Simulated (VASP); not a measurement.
A run of VASP 6.6.1:

File INCAR:

```
SYSTEM = CdAg
ALGO = Normal
EDIFF = 1E-7
ENCUT = 520
GGA = PE
ISIF = 2
ISMEAR = 0
IVDW = 12
LASPH = .True.
LCHARG = .False.
LREAL = .False.
LWAVE = .False.
NBANDS = 18
NELM = 100
PREC = Accurate
SIGMA = 0.1
```

The input KPOINTS:

```
k-points
0
Gamma
  6 6 6
  0 0 0
```

File POSCAR:

```
CdAg
1.0
    3.3527164500      0.0000000000      0.0000000000
    0.0000000000      3.3527164500      0.0000000000
    0.0000000000      0.0000000000      3.3527164500
Cd Ag
1 1
Direct
    0.5000000000      0.5000000000      0.5000000000
    0.0000000000      0.0000000000      0.0000000000
```

Potentials or basis: VASP PAW PBE potentials, release 64 (Cd, Ag).

The run is started by

```sh
$ cat potpaw_PBE.64/Cd/POTCAR potpaw_PBE.64/Ag/POTCAR > POTCAR
$ mpirun -np 1 vasp_std > vasp.out
```

Hardware: 1 thread of Intel(R) Xeon(R) 6975P-C (Granite Rapids), on a shared host.

Estimate the wall time of this run.

It took 5.6 s on 1 thread of Intel(R) Xeon(R) 6975P-C (Granite Rapids), with other jobs on the host, peak memory 0.17 GiB. Counts: scf iterations 12, k points 20.
